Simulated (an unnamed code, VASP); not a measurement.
**CrTe: VASP beside the unnamed code**

Aim: how closely do two programs agree when they are given the same cell, functional and k mesh? The cell comes out of the VASP series on this material, whose earlier steps may have relaxed, scaled or displaced it; both programs get it as it stands.

Program: the unnamed code. Level of theory: plane waves, with VASP 6.6.1 beside it; relaxation of cell and atoms at PBEsol and single point at HSE06. Results are calculated unless marked as measured.

In doubt: warnings of the run leave room for a lower electronic state, so energies may not be the lowest and differences between runs may mislead.

## Step 1: Set-up

The structure is hexagonal, space group P6_3/mmc (No. 194). The conventional cell has a = 4.028 Å, b = 4.028 Å, c = 5.924 Å, α = 90.00°, β = 90.00°, γ = 120.00°. Nearest to Te lie 6 Cr at 2.76 Å. Nearest to Cr lie 6 Te at 2.76 Å and 2 Cr at 2.96 Å. Farther neighbours and most contacts between anions are not listed.

Coordinates:

```xyz
4
Lattice="4.0285 0.0000 0.0000 -2.0142 3.4888 0.0000 0.0000 0.0000 5.9243" Properties=species:S:1:pos:R:3 pbc="T T T"
Te    2.0142    1.1629    4.4432
Te    0.0000    2.3258    1.4811
Cr    0.0000    0.0000    2.9622
Cr    0.0000    0.0000    0.0000
```

## Step 2: VASP: relaxation of cell and atoms, PBEsol

The relaxed volume is the usual yardstick between codes: its relative difference is about their pressure difference at one cell divided by the bulk modulus.

Lines of VASP's logs that name or quote its potential files are left out.

Contents of INCAR:

```
SYSTEM = CrTe
PREC = Accurate
ENCUT = 450
EDIFF = 1E-06
NELM = 100
ISMEAR = 0
SIGMA = 0.05
LREAL = .FALSE.
ALGO = Normal
GGA = PS
NBANDS = 30
ISPIN = 2
MAGMOM = 0 0 3 3
LASPH = .TRUE.
LMAXMIX = 4
LORBIT = 11
LWAVE = .FALSE.
LCHARG = .FALSE.
KPAR = 8
IBRION = 2
NSW = 50
ISIF = 3
EDIFFG = -0.006
```

Contents of POSCAR:

```
CrTe
1.0
    4.0284731270      0.0000000000      0.0000000000
   -2.0142365635      3.4887600664      0.0000000000
    0.0000000000      0.0000000000      5.9243313818
Te Cr
2 2
Direct
    0.6666666667      0.3333333333      0.7500000000
    0.3333333333      0.6666666667      0.2500000000
    0.0000000000      0.0000000000      0.5000000000
    0.0000000000      0.0000000000      0.0000000000
```

Contents of KPOINTS:

```
Automatic mesh
0
Gamma
10 10 6
0 0 0
```

The projector-augmented-wave data sets are Te and Cr_pv (PBE family, release 64).

Launch:

```bash
> mpirun -np 8 vasp_std
```

Numbers of over 12 decimals in the logs are rounded to 6 here.

What it wrote:

```text
[banner, memory and clock lines left out]
running    8 mpi-ranks, on    1 nodes
 distrk:  each k-point on    1 cores,    8 groups
 distr:  one band on    1 cores,    1 groups

 POSCAR found type information on POSCAR TeCr
 POSCAR found :  2 types and       4 ions
|                                                                             |
|           W    W    AA    RRRRR   N    N  II  N    N   GGGG   !!!           |
|           W    W   A  A   R    R  NN   N  II  NN   N  G    G  !!!           |
|           W    W  A    A  R    R  N N  N  II  N N  N  G       !!!           |
|           W WW W  AAAAAA  RRRRR   N  N N  II  N  N N  G  GGG   !            |
|           WW  WW  A    A  R   R   N   NN  II  N   NN  G    G                |
|           W    W  A    A  R    R  N    N  II  N    N   GGGG   !!!           |
|                                                                             |
|     For optimal performance we recommend to set                             |
|       NCORE = 2 up to number-of-cores-per-socket                            |
|     NCORE specifies how many cores store one orbital (NPAR=cpu/NCORE).      |
|     This setting can greatly improve the performance of VASP for DFT.       |
|     The default, NCORE=1 might be grossly inefficient on modern             |
|     multi-core architectures or massively parallel machines. Do your        |
|     Unfortunately you need to use the default for GW and RPA                |
|     calculations (for HF NCORE is supported but not extensively tested      |
|     yet).                                                                   |
|                                                                             |

|                                                                             |
|               ----> ADVICE to this user running VASP <----                  |
|                                                                             |
|     You enforced a specific xc type in the INCAR file but a different       |
|     [... a line on the potential file left out ...]
|     I HOPE YOU KNOW WHAT YOU ARE DOING!                                     |
|                                                                             |

 LDA part: xc-table for (Slater+PW92), standard interpolation
 POSCAR, INCAR and KPOINTS ok, starting setup
 FFT: planning ... GRIDC
 FFT: planning ... GRID_SOFT
 FFT: planning ... GRID
 WAVECAR not read
 entering main loop
       N       E                     dE             d eps       ncg     rms          rms(c)
DAV:   1     0.297874170955E+03    0.29787E+03   -0.17006E+04  7312   0.105E+03
DAV:   2    -0.122684668949E+02   -0.31014E+03   -0.29593E+03  6996   0.316E+02
DAV:   3    -0.279868305444E+02   -0.15718E+02   -0.15359E+02  8032   0.772E+01
DAV:   4    -0.283398272979E+02   -0.35300E+00   -0.35227E+00  7936   0.106E+01
DAV:   5    -0.283532026096E+02   -0.13375E-01   -0.13373E-01  9540   0.202E+00    0.138E+01
DAV:   6    -0.280566560675E+02    0.29655E+00   -0.11900E+01  7352   0.309E+01    0.124E+01
DAV:   7    -0.272920738796E+02    0.76458E+00   -0.30490E+00  7382   0.177E+01    0.486E+00
DAV:   8    -0.273131791670E+02   -0.21105E-01   -0.17012E-01  7814   0.178E+00    0.330E+00
DAV:   9    -0.273133753105E+02   -0.19614E-03   -0.23893E-02  8650   0.897E-01    0.119E+00
DAV:  10    -0.273155415871E+02   -0.21663E-02   -0.49938E-03  8698   0.490E-01    0.601E-01
DAV:  11    -0.273154889861E+02    0.52601E-04   -0.16405E-03  7976   0.199E-01    0.171E-01
DAV:  12    -0.273155777248E+02   -0.88739E-04   -0.25831E-04  7768   0.918E-02    0.718E-02
DAV:  13    -0.273155762410E+02    0.14839E-05   -0.19827E-05  8814   0.322E-02    0.167E-02
DAV:  14    -0.273155750062E+02    0.12348E-05   -0.28757E-06  6636   0.856E-03    0.774E-03
DAV:  15    -0.273155736665E+02    0.13397E-05   -0.72333E-07  4820   0.663E-03    0.251E-03
DAV:  16    -0.273155732890E+02    0.37755E-06   -0.72695E-08  4452   0.177E-03
   1 F= -.27315573E+02 E0= -.27313104E+02  d E =-.273156E+02  mag=     6.7426
[...]
2 F= -.27315606E+02 E0= -.27313122E+02  d E =-.322337E-04  mag=     6.7389
[...]
3 F= -.27315627E+02 E0= -.27313108E+02  d E =-.533044E-04  mag=     6.7309
[...]
4 F= -.27315628E+02 E0= -.27313104E+02  d E =-.152589E-05  mag=     6.7316
 trial-energy change:   -0.000002  1 .order   -0.000014   -0.000016   -0.000011
 step:   0.6040(harm=  0.6040)  dis= 0.00000  next Energy=   -27.315651 (dE=-0.243E-04)
 bond charge predicted
       N       E                     dE             d eps       ncg     rms          rms(c)
DAV:   1    -0.273158137210E+02   -0.18598E-03   -0.55382E-03  7224   0.518E-01    0.128E-01
DAV:   2    -0.273156702990E+02    0.14342E-03   -0.89639E-04  7486   0.276E-01    0.104E-01
DAV:   3    -0.273156152966E+02    0.55002E-04   -0.16543E-04  7424   0.129E-01    0.380E-02
DAV:   4    -0.273156127931E+02    0.25035E-05   -0.23609E-05  8190   0.227E-02    0.213E-02
DAV:   5    -0.273156130297E+02   -0.23658E-06   -0.37013E-06  7564   0.149E-02
   5 F= -.27315613E+02 E0= -.27313072E+02  d E =0.135637E-04  mag=     6.7324
 curvature:  -1.08 expect dE=-0.624E-05 dE for cont linesearch -0.592E-05
 trial: gam= 0.00000 g(F)=  0.121E-49 g(S)=  0.576E-05 ort =-0.397E-04 (trialstep = 0.283E+00)
 search vector abs. value=  0.576E-05
 reached required accuracy - stopping structural energy minimisation
```

OUTCAR, selected parts (step 2):

```text
ion  position               nearest neighbor table
   1  0.667  0.333  0.750-   3 2.76   4 2.76   3 2.76   4 2.76   3 2.76   4 2.76
   2  0.333  0.667  0.250-   3 2.76   4 2.76   3 2.76   4 2.76   3 2.76   4 2.76
   3  0.000  0.000  0.500-   1 2.76   2 2.76   2 2.76   1 2.76   1 2.76   2 2.76   4 2.96   4 2.96

  LATTYP: Found a hexagonal cell.
 ALAT       =     4.0284731270
 C/A-ratio  =     1.4706145964

 Subroutine GETGRP returns: Found 24 space group operations
 (whereof 12 operations were pure point group operations)

The static configuration has the point symmetry D_3d.
 The point group associated with its full space group is D_6h.

 Found     56 irreducible k-points:

   k-points           NKPTS =     56   k-points in BZ     NKDIM =     56   number of bands    NBANDS=     30

   dimension x,y,z NGX =    28 NGY =   28 NGZ =   42
   dimension x,y,z NGXF=    56 NGYF=   56 NGZF=   84

   ENCUT  =  450.0 eV  33.07 Ry    5.75 a.u.   6.97  6.97 10.25*2*pi/ulx,y,z

   NELECT =      36.0000    total number of electrons

 k-points in reciprocal lattice and weights: Automatic mesh
   0.00000000  0.00000000  0.00000000       0.002
   0.10000000 -0.00000000  0.00000000       0.010
   0.20000000 -0.00000000  0.00000000       0.010
   0.30000000 -0.00000000  0.00000000       0.010
   0.40000000  0.00000000  0.00000000       0.010
   0.50000000  0.00000000  0.00000000       0.005
   0.10000000  0.10000000  0.00000000       0.010
   0.20000000  0.10000000  0.00000000       0.020
   0.30000000  0.10000000  0.00000000       0.020
[...]
0.40000000  0.20000000  0.50000000       0.010
   0.30000000  0.30000000  0.50000000       0.010

 average (electrostatic) potential at core
       1 -85.9881       2 -85.9881       3 -67.0943       4 -67.0943

 E-fermi :   8.9695

 spin component 1
 k-point     1 :       0.0000    0.0000    0.0000
  band No.  band energies     occupation
    ...
     17       7.7246      1.00000
     18       7.7246      1.00000
     19       7.9524      1.00000
     20       7.9524      1.00000
     21       8.9621      0.58259
     22       9.2777      0.00000
     23      11.0087      0.00000
     24      11.0087      0.00000
     25      11.0124      0.00000
     26      12.3171      0.00000
    ...

 k-point     2 :       0.1000   -0.0000    0.0000
  band No.  band energies     occupation
    ...
     16       7.0418      1.00000
     17       7.5258      1.00000
     18       7.8162      1.00000
     19       7.8758      1.00000
     20       7.9502      1.00000
     21       9.2361      0.00000
     22       9.3089      0.00000
     23      10.1922      0.00000
     24      10.8991      0.00000
     25      11.9020      0.00000
    ...

 k-point     3 :       0.2000   -0.0000    0.0000
  band No.  band energies     occupation
    ...
     16       7.1673      1.00000
     17       7.4048      1.00000
     18       7.7929      1.00000
     19       7.8183      1.00000
     20       7.9449      1.00000
     21       9.0872      0.00043
     22       9.4946      0.00000
     23       9.8423      0.00000
     24      10.8496      0.00000
     25      12.2213      0.00000
    ...

 k-point     4 :       0.3000   -0.0000    0.0000
  band No.  band energies     occupation
    ...
     17       7.3813      1.00000
     18       7.6224      1.00000
     19       7.7309      1.00000
     20       7.9393      1.00000
     21       8.7163      1.00000
     22       8.9710      0.48307
     23      10.0721      0.00000
     24      10.9984      0.00000
     25      12.1687      0.00000
     26      13.1967      0.00000
    ...

 k-point     5 :       0.4000    0.0000    0.0000
  band No.  band energies     occupation
    ...
     18       7.4847      1.00000
     19       7.6848      1.00000
     20       7.9366      1.00000
     21       8.1675      1.00000
     22       8.7329      1.00000
     23      10.0358      0.00000
     24      11.1778      0.00000
     25      12.1372      0.00000
     26      12.8034      0.00000
     27      13.2507      0.00000
    ...

 k-point     6 :       0.5000    0.0000    0.0000
  band No.  band energies     occupation
    ...
     18       7.5449      1.00000
     19       7.6572      1.00000
     20       7.8940      1.00000
     21       7.9366      1.00000
     22       8.6869      1.00000
     23      10.0046      0.00000
     24      11.2510      0.00000
     25      12.1589      0.00000
     26      12.5483      0.00000
     27      13.1451      0.00000
    ...

  Total       -0.0139626     -0.0139626      0.0093616      0.0000000      0.0000000      0.0000000
  in kB       -0.2688492     -0.2688492      0.1802563      0.0000000      0.0000000      0.0000000
  external PRESSURE =      -0.1191473 kB  Pullay stress =       0.0000000 kB

  energy-cutoff  :      450.00
  volume of cell :       83.21
      direct lattice vectors                 reciprocal lattice vectors
     4.033023311  0.000000000  0.000000000     0.247952943  0.143155699  0.000000000
    -2.016511655  3.492700641  0.000000000    -0.000000000  0.286311397  0.000000000
     0.000000000 -0.000000000  5.907136627    -0.000000000 -0.000000000  0.169286757

 POSITION                                       TOTAL-FORCE (eV/Angst)
 -----------------------------------------------------------------------------------
      2.01651      1.16423      4.43035        -0.000000     -0.000000      0.000000
     -0.00000      2.32847      1.47678         0.000000      0.000000      0.000000
      0.00000     -0.00000      2.95357        -0.000000      0.000000      0.000000
      0.00000     -0.00000      0.00000         0.000000      0.000000      0.000000
 -----------------------------------------------------------------------------------
    total drift:                               -0.000000      0.000000     -0.000000

  FREE ENERGIE OF THE ION-ELECTRON SYSTEM (eV)
  ---------------------------------------------------
  free  energy   TOTEN  =       -27.3156130297 eV

  energy  without entropy=      -27.3105303681  energy(sigma->0) =      -27.31307170

 reached required accuracy - stopping structural energy minimisation

 total charge
# of ion       s       p       d       tot
------------------------------------------
    1        1.350   2.035   0.069   3.454
    2        1.350   2.035   0.069   3.454
    3        0.245   6.203   4.223  10.671
    4        0.245   6.203   4.223  10.671
--------------------------------------------------
tot          3.190  16.476   8.584  28.250

 magnetization (x)
# of ion       s       p       d       tot
------------------------------------------
    1        0.003  -0.126   0.023  -0.100
    2        0.003  -0.126   0.023  -0.100
    3        0.037   0.035   3.117   3.189
    4        0.037   0.035   3.117   3.189
--------------------------------------------------
tot          0.082  -0.183   6.281   6.179

[... 6 further parts left out ...]
```

CONTCAR:

```
CrTe
   1.00000000000000
     4.0330233106206332    0.0000000000000000    0.0000000000000000
    -2.0165116553103166    3.4927006410072003    0.0000000000000000
     0.0000000000000000   -0.0000000000000000    5.9071366267300984
  Te              Cr
     2     2
Direct
     0.6666666667000030    0.3333333332999970    0.7500000000000000
     0.3333333332999970    0.6666666667000030    0.2500000000000000
     0.0000000000000000    0.0000000000000000    0.5000000000000000
     0.0000000000000000    0.0000000000000000    0.0000000000000000
```

The magnetic state follows from one typed start and may not be the lowest. The run keeps the 24 symmetry operations of its start, so it cannot find a distortion of lower symmetry.

[end of part 1 of 2]

[Lines on the potential files, build, host, timing and source positions are cut from VASP's logs without a mark.]

[Logs are printed without paths, hosts, clocks, repeated set-up lines and the standing remarks that a program may print on its own settings, such as how far it seeks lower states.]

[Hosts, paths, dates, database ids (printed as entryN), source tags and the programs' standing remarks are cut or masked in the printed files.]
